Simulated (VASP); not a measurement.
# Relaxed cell of TaC (Tantalcarbide) with and without spin-orbit coupling

Does spin-orbit coupling change the relaxed cell of TaC (Tantalcarbide)? The starting structure is a measured crystal structure from the Crystallography Open Database. The first relaxation on each setting starts from this cell expanded by 3 % in volume.

Main program and level: VASP 6.6.1; Kohn-Sham DFT with plane waves and PAW; PBEsol and PBEsol + spin-orbit coupling.

### Step 1. The structure

Symmetry: Fm-3m, No. 225, cubic system. Conventional cell: a = 4.454 Å, b = 4.454 Å, c = 4.454 Å, α = 90.00°, β = 90.00°, γ = 90.00°. Ta has 6 C at 2.23 Å nearest. Nearest to C lie 6 Ta at 2.23 Å. Farther neighbours are not listed.

As a file:

```cif
data_structure
_symmetry_space_group_name_H-M 'Fm-3m'
_symmetry_Int_Tables_number 225
_cell_length_a 4.4540
_cell_length_b 4.4540
_cell_length_c 4.4540
_cell_angle_alpha 90.000
_cell_angle_beta 90.000
_cell_angle_gamma 90.000
_cell_volume 88.36
loop_
_atom_site_label
_atom_site_type_symbol
_atom_site_symmetry_multiplicity
_atom_site_Wyckoff_symbol
_atom_site_fract_x
_atom_site_fract_y
_atom_site_fract_z
_atom_site_occupancy
Ta1 Ta 4 a 0.00000 0.00000 0.00000 1
C1 C 4 b 0.50000 0.00000 0.00000 1
```

### Step 2. Relaxation without spin-orbit coupling

This run starts from the cell of an earlier relaxation, which isn't shown; the restart sets up the plane waves anew.

INCAR reads:

```
SYSTEM = TaC
PREC = Accurate
ENCUT = 520
EDIFF = 1E-06
NELM = 100
ISMEAR = 1
SIGMA = 0.15
LREAL = .FALSE.
ALGO = Normal
GGA = PS
NBANDS = 13
LASPH = .TRUE.
LORBIT = 11
LWAVE = .FALSE.
LCHARG = .FALSE.
KPAR = 8
IBRION = 2
NSW = 50
ISIF = 3
EDIFFG = -0.006
```

POSCAR reads:

```
TaC
1.0
    0.0000000000      2.2218164924      2.2218164924
    2.2218164924      0.0000000000      2.2218164924
    2.2218164924      2.2218164924      0.0000000000
Ta C
1 1
Direct
    0.0000000000      0.0000000000      0.0000000000
    0.5000000000      0.5000000000      0.5000000000
```

KPOINTS reads:

```
Automatic mesh
0
Gamma
14 14 14
0 0 0
```

Potentials, in the order of the species: Ta_pv and C (PBE family, release 64).

On the command line:

```sh
$ mpirun -np 8 vasp_std
```

The program printed:

```text
[banner, memory and clock lines left out]
running    8 mpi-ranks, on    1 nodes
 distrk:  each k-point on    1 cores,    8 groups
 distr:  one band on    1 cores,    1 groups

 POSCAR found type information on POSCAR TaC
 POSCAR found :  2 types and       2 ions
|                                                                             |
|           W    W    AA    RRRRR   N    N  II  N    N   GGGG   !!!           |
|           W    W   A  A   R    R  NN   N  II  NN   N  G    G  !!!           |
|           W    W  A    A  R    R  N N  N  II  N N  N  G       !!!           |
|           W WW W  AAAAAA  RRRRR   N  N N  II  N  N N  G  GGG   !            |
|           WW  WW  A    A  R   R   N   NN  II  N   NN  G    G                |
|           W    W  A    A  R    R  N    N  II  N    N   GGGG   !!!           |
|                                                                             |
|     For optimal performance we recommend to set                             |
|       NCORE = 2 up to number-of-cores-per-socket                            |
|     NCORE specifies how many cores store one orbital (NPAR=cpu/NCORE).      |
|     This setting can greatly improve the performance of VASP for DFT.       |
|     The default, NCORE=1 might be grossly inefficient on modern             |
|     multi-core architectures or massively parallel machines. Do your        |
|     Unfortunately you need to use the default for GW and RPA                |
|     calculations (for HF NCORE is supported but not extensively tested      |
|     yet).                                                                   |
|                                                                             |

|                                                                             |
|               ----> ADVICE to this user running VASP <----                  |
|                                                                             |
|     You enforced a specific xc type in the INCAR file but a different       |
|     [... a line on the potential file left out ...]
|     I HOPE YOU KNOW WHAT YOU ARE DOING!                                     |
|                                                                             |

 LDA part: xc-table for (Slater+PW92), standard interpolation
 POSCAR, INCAR and KPOINTS ok, starting setup
 FFT: planning ... GRIDC
 FFT: planning ... GRID_SOFT
 FFT: planning ... GRID
 WAVECAR not read
 entering main loop
       N       E                     dE             d eps       ncg     rms          rms(c)
DAV:   1     0.793549415313E+02    0.79355E+02   -0.79254E+03  2704   0.112E+03
DAV:   2    -0.239645496390E+02   -0.10332E+03   -0.98911E+02  3319   0.297E+02
DAV:   3    -0.267494935848E+02   -0.27849E+01   -0.27580E+01  3262   0.445E+01
DAV:   4    -0.267691905632E+02   -0.19697E-01   -0.19684E-01  3049   0.396E+00
DAV:   5    -0.267693143147E+02   -0.12375E-03   -0.12375E-03  3246   0.296E-01    0.252E+01
DAV:   6    -0.235958926191E+02    0.31734E+01   -0.83847E+00  3118   0.260E+01    0.952E+00
DAV:   7    -0.235514164154E+02    0.44476E-01   -0.38006E-01  3134   0.490E+00    0.613E+00
DAV:   8    -0.235223312728E+02    0.29085E-01   -0.10277E-01  3169   0.244E+00    0.110E+00
DAV:   9    -0.235178071620E+02    0.45241E-02   -0.12530E-02  3159   0.713E-01    0.123E-01
DAV:  10    -0.235177666224E+02    0.40540E-04   -0.72171E-04  3410   0.328E-01    0.418E-02
DAV:  11    -0.235177208082E+02    0.45814E-04   -0.79112E-05  3164   0.864E-02    0.103E-02
DAV:  12    -0.235177206928E+02    0.11537E-06   -0.10827E-05  3284   0.281E-02    0.392E-03
DAV:  13    -0.235177202388E+02    0.45407E-06   -0.27977E-07  1462   0.526E-03
   1 F= -.23517720E+02 E0= -.23517459E+02  d E =-.235177E+02
 curvature:   0.00 expect dE= 0.000E+00 dE for cont linesearch  0.000E+00
 trial: gam= 0.00000 g(F)=  0.181E-60 g(S)=  0.260E-05 ort = 0.000E+00 (trialstep = 0.100E+01)
 search vector abs. value=  0.260E-05
 reached required accuracy - stopping structural energy minimisation
```

Elapsed: 3 s, on 8 MPI ranks of Intel Xeon 6975P-C (Granite Rapids), shared host; peak memory 1.2 GiB; 17 s of CPU time.

The logs omit lines about the potential files and the build; timing stands in the text.

From OUTCAR (step 2):

```text
ion  position               nearest neighbor table
   1  0.000  0.000  0.000-   2 2.22   2 2.22   2 2.22   2 2.22   2 2.22   2 2.22
   2  0.500  0.500  0.500-   1 2.22   1 2.22   1 2.22   1 2.22   1 2.22   1 2.22

  LATTYP: Found a face centered cubic cell.
 ALAT       =     4.4436329848

 Subroutine GETGRP returns: Found 48 space group operations
 (whereof 48 operations were pure point group operations)

The static configuration has the point symmetry O_h .

 Found    104 irreducible k-points:

   k-points           NKPTS =    104   k-points in BZ     NKDIM =    104   number of bands    NBANDS=     13

   dimension x,y,z NGX =    24 NGY =   24 NGZ =   24
   dimension x,y,z NGXF=    48 NGYF=   48 NGZF=   48

   ENCUT  =  520.0 eV  38.22 Ry    6.18 a.u.   5.84  5.84  5.84*2*pi/ulx,y,z

   NELECT =      15.0000    total number of electrons

 k-points in reciprocal lattice and weights: Automatic mesh
   0.00000000  0.00000000  0.00000000       0.000
   0.07142857  0.00000000  0.00000000       0.003
   0.14285714  0.00000000  0.00000000       0.003
   0.21428571  0.00000000  0.00000000       0.003
   0.28571429  0.00000000  0.00000000       0.003
   0.35714286  0.00000000  0.00000000       0.003
   0.42857143  0.00000000  0.00000000       0.003
   0.50000000  0.00000000  0.00000000       0.001
   0.07142857  0.07142857  0.00000000       0.002
[...]
-0.28571429  0.42857143  0.21428571       0.009
  -0.28571429  0.50000000  0.21428571       0.004

 average (electrostatic) potential at core
       1 -34.8990       2 -46.8556

 E-fermi :   8.3984

 k-point     1 :       0.0000    0.0000    0.0000
  band No.  band energies     occupation
    ...
      6       6.9498      2.00000
      7       6.9498      2.00000
      8       7.8696      2.00001
      9       7.8696      2.00001
     10       7.8696      2.00001
     11       8.9705     -0.00000
     12       8.9705     -0.00000
     13      15.0152      0.00000

 k-point     2 :       0.0714    0.0000    0.0000
  band No.  band energies     occupation
    ...
      6       6.6079      2.00000
      7       6.6079      2.00000
      8       7.4570      2.00000
      9       7.4570      2.00000
     10       8.2891      1.93909
     11      10.0157     -0.00000
     12      10.0157     -0.00000
     13      15.2944      0.00000

 k-point     3 :       0.1429    0.0000    0.0000
  band No.  band energies     occupation
    ...
      5       5.0094      2.00000
      6       5.5778      2.00000
      7       5.5778      2.00000
      8       7.7418      2.00000
      9       7.7418      2.00000
     10       8.7404     -0.00586
     11      11.6137      0.00000
     12      11.6137      0.00000
     13      15.9916      0.00000

  Total       -0.0059888     -0.0059888     -0.0059888      0.0000000      0.0000000      0.0000000
  in kB       -0.4374195     -0.4374195     -0.4374195      0.0000000      0.0000000      0.0000000
  external PRESSURE =      -0.4374195 kB  Pullay stress =       0.0000000 kB

  energy-cutoff  :      520.00
  volume of cell :       21.94
      direct lattice vectors                 reciprocal lattice vectors
     0.000000000  2.221816492  2.221816492    -0.225041088  0.225041088  0.225041088
     2.221816492  0.000000000  2.221816492     0.225041088 -0.225041088  0.225041088
     2.221816492  2.221816492  0.000000000     0.225041088  0.225041088 -0.225041088

 POSITION                                       TOTAL-FORCE (eV/Angst)
 -----------------------------------------------------------------------------------
      0.00000      0.00000      0.00000        -0.000000      0.000000     -0.000000
      2.22182      2.22182      2.22182         0.000000     -0.000000      0.000000
 -----------------------------------------------------------------------------------
    total drift:                                0.000000     -0.000000     -0.000000

  FREE ENERGIE OF THE ION-ELECTRON SYSTEM (eV)
  ---------------------------------------------------
  free  energy   TOTEN  =       -23.5177202388 eV

  energy  without entropy=      -23.5169370032  energy(sigma->0) =      -23.51745916

 reached required accuracy - stopping structural energy minimisation

 total charge
# of ion       s       p       d       tot
------------------------------------------
    1        0.303   6.279   2.415   8.997
    2        0.861   1.576   0.000   2.437
--------------------------------------------------
tot          1.164   7.855   2.415  11.434

[... 3 further parts left out ...]
```

This run has no spin polarisation. Its electron count is odd, so without a moment it is a metal by construction. The PAW data sets were made with PBE, which is usual practice but a small mismatch for other functionals. The run keeps the 48 symmetry operations of its start, so it cannot find a distortion of lower symmetry.

Without spin-orbit coupling the relaxed cell holds 10.968 Å³ an atom, with a = 4.444 Å.

### Step 3. Relaxation with spin-orbit coupling

Against step 2 the input has LNONCOLLINEAR = .TRUE., MAGMOM = 0 0 0 0 0 0, GGA_COMPAT = .FALSE. and LSORBIT = .TRUE. (also changed: NBANDS and LMAXMIX). This run starts from the cell of an earlier relaxation, which isn't shown; the restart sets up the plane waves anew.

Edit INCAR of step 2 so:

```diff
@@ -10,4 +10,9 @@
 GGA = PS
-NBANDS = 13
+LNONCOLLINEAR = .TRUE.
+MAGMOM = 0 0 0 0 0 0
+NBANDS = 26
+GGA_COMPAT = .FALSE.
 LASPH = .TRUE.
+LSORBIT = .TRUE.
+LMAXMIX = 4
 LORBIT = 11
```

POSCAR reads:

```
TaC
1.0
    0.0000000000      2.2224931911      2.2224931911
    2.2224931911      0.0000000000      2.2224931911
    2.2224931911      2.2224931911      0.0000000000
Ta C
1 1
Direct
    0.0000000000      0.0000000000      0.0000000000
    0.5000000000      0.5000000000      0.5000000000
```

KPOINTS is that of step 2.

On the command line:

```sh
$ mpirun -np 8 vasp_ncl
```

The program printed:

```text
[banner, memory and clock lines left out]
running    8 mpi-ranks, on    1 nodes
[...]
[... a notice as in an earlier step ...]

 [... a notice as in an earlier step ...]

 LDA part: xc-table for (Slater+PW92), standard interpolation
 POSCAR, INCAR and KPOINTS ok, starting setup
[...]
entering main loop
       N       E                     dE             d eps       ncg     rms          rms(c)
DAV:   1     0.113945342477E+03    0.11395E+03   -0.78074E+03  5408   0.119E+03
DAV:   2    -0.217059259367E+02   -0.13565E+03   -0.12886E+03  6450   0.357E+02
DAV:   3    -0.273761756989E+02   -0.56702E+01   -0.55766E+01  6626   0.672E+01
DAV:   4    -0.274402309177E+02   -0.64055E-01   -0.63856E-01  6220   0.726E+00
[...]
DAV:  11    -0.241745265777E+02    0.84621E-04   -0.24996E-04  6128   0.172E-01    0.148E-02
DAV:  12    -0.241745218573E+02    0.47204E-05   -0.18042E-05  6334   0.445E-02    0.880E-03
DAV:  13    -0.241745213926E+02    0.46472E-06   -0.96160E-07  4290   0.102E-02
   1 F= -.24174521E+02 E0= -.24174300E+02  d E =-.241745E+02  mag=    -0.0000     0.0000    -0.0000
[...]
reached required accuracy - stopping structural energy minimisation
```

The job ended after 9.4 s (8 MPI ranks; peak memory 2 GiB; 63 s of CPU time).

Parts of OUTCAR (step 3):

```text
  Total       -0.0043977     -0.0043977     -0.0043977      0.0000000      0.0000000     -0.0000000
  in kB       -0.3209105     -0.3209105     -0.3209105      0.0000000      0.0000000     -0.0000000
  external PRESSURE =      -0.3209105 kB  Pullay stress =       0.0000000 kB

 POSITION                                       TOTAL-FORCE (eV/Angst)
 -----------------------------------------------------------------------------------
      0.00000      0.00000      0.00000        -0.000000      0.000000     -0.000000
      2.22249      2.22249      2.22249         0.000000     -0.000000      0.000000
 -----------------------------------------------------------------------------------
    total drift:                                0.000000     -0.000000     -0.000000

  FREE ENERGIE OF THE ION-ELECTRON SYSTEM (eV)
  ---------------------------------------------------
  free  energy   TOTEN  =       -24.1745213926 eV

  energy  without entropy=      -24.1738576063  energy(sigma->0) =      -24.17430013

 magnetization (x)
# of ion       s       p       d       tot
------------------------------------------
    1       -0.000   0.000  -0.000  -0.000
    2        0.000   0.000   0.000   0.000
--------------------------------------------------
tot         -0.000   0.000  -0.000  -0.000

 magnetization (y)
# of ion       s       p       d       tot
------------------------------------------
    1        0.000   0.000   0.000   0.000
    2       -0.000  -0.000   0.000  -0.000
--------------------------------------------------
tot         -0.000  -0.000   0.000  -0.000

 magnetization (z)
# of ion       s       p       d       tot
------------------------------------------
    1        0.000  -0.000   0.000   0.000
    2       -0.000   0.000   0.000   0.000
--------------------------------------------------
tot         -0.000  -0.000   0.000   0.000

[... 1 part as in an earlier step ...]

[... 3 further parts left out ...]
[key lines of the parts left out:]
E-fermi :   8.3758
```

With spin-orbit coupling the relaxed cell holds 10.978 Å³ an atom, with a = 4.445 Å.

### Step 4. All runs side by side

| run | volume (Å³/atom) | a (Å) | pressure left (GPa) | core minutes |
| --- | --- | --- | --- | --- |
| without spin-orbit coupling | 10.968 | 4.4436 | -0.044 | 1.33 |
| with spin-orbit coupling | 10.978 | 4.445 | -0.032 | 4.72 |

Core minutes are wall time times ranks, summed over the relaxations behind a row (those for a bulk modulus apart), on shared hosts.

### Step 5. Summary of results

| Quantity | Value |
| --- | --- |
| volume without spin-orbit coupling | 10.968 Å³/atom |
| volume with spin-orbit coupling | 10.978 Å³/atom |

In words: The run with spin-orbit coupling gives a volume +0.09 % from the one without. The relaxations stop with -0.044 and -0.032 GPa left; at a bulk modulus of 50 GPa, to name a scale, that difference alone shifts the volume by 0.02 %. The k mesh isn't tested here. GGA_COMPAT also differs between the two, which alone can make a change this small. Further runs on this material are not shown.

[Lines on the potential files, build, host, timing and source positions are cut from VASP's logs without a mark.]

[Logs are printed without paths, hosts, clocks, repeated set-up lines and the standing remarks that a program may print on its own settings, such as how far it seeks lower states.]

[Hosts, paths, dates, database ids (printed as entryN), source tags and the programs' standing remarks are cut or masked in the printed files.]
